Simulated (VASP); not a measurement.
Set up this calculation in VASP 6.6.1, as the native input.

- Task: md scan
- Functional: LDA
- Potentials or basis: VASP PAW LDA potentials, release 64 (Pb_d, Se)
- Cutoff: 360 eV
- k mesh: 7 × 7 × 7
- Occupations: gaussian, width 0.03 eV
- Spin: no spin polarisation
- Mode name: optical mode at Gamma along [111]
- Step ang: 0.01
- Start ang: -0.04
- Mode mass amu: 57.1784
- Ladder: scan
- Ladder role: point
- Ladder axis: EDIFF
- Ladder value: 1e-05
- Further INCAR settings: ALGO = Normal; EDIFF = 1e-05; ISYM = 0; IBRION = 0; POTIM = 1; NSW = 9

The structure of PbSe (Clausthalite) lies in POSCAR:

```
PbSe
1.0
    0.0000000000      3.0606500000      3.0606500000
    3.0606500000      0.0000000000      3.0606500000
    3.0606500000      3.0606500000      0.0000000000
Pb Se
1 1
Direct
   -0.0010411126     -0.0010411126     -0.0010411126
    0.5027316171      0.5027316171      0.5027316171

    0.0015932407   0.0015932407   0.0015932407
   -0.0041802620  -0.0041802620  -0.0041802620
```

The input as run:

INCAR

```
SYSTEM = PbSe
GGA = CA ; PREC = Accurate
ENCUT = 360 ; EDIFF = 1E-5
ALGO = Normal ; LREAL = .FALSE.
LASPH = .TRUE. ; ISMEAR = 0
SIGMA = 0.03 ; ISYM = 0
LWAVE = .FALSE. ; LCHARG = .FALSE.
IBRION = 0 ; SMASS = -2
POTIM = 1 ; NSW = 9
NELMIN = 4 ; KPAR = 2
```

KPOINTS

```
Automatic mesh
0
Gamma
  7 7 7
  0 0 0
```

Potentials or basis: VASP PAW LDA potentials, release 64 (Pb_d, Se).

Command:

```bash
$ cat potpaw_LDA.64/Pb_d/POTCAR potpaw_LDA.64/Se/POTCAR > POTCAR
$ mpirun -np 2 vasp_std > vasp.out
```

Wall time 56 s on 2 MPI ranks on Intel(R) Xeon(R) Platinum 8488C (Sapphire Rapids), on a shared host, peak memory 0.28 GiB a rank.
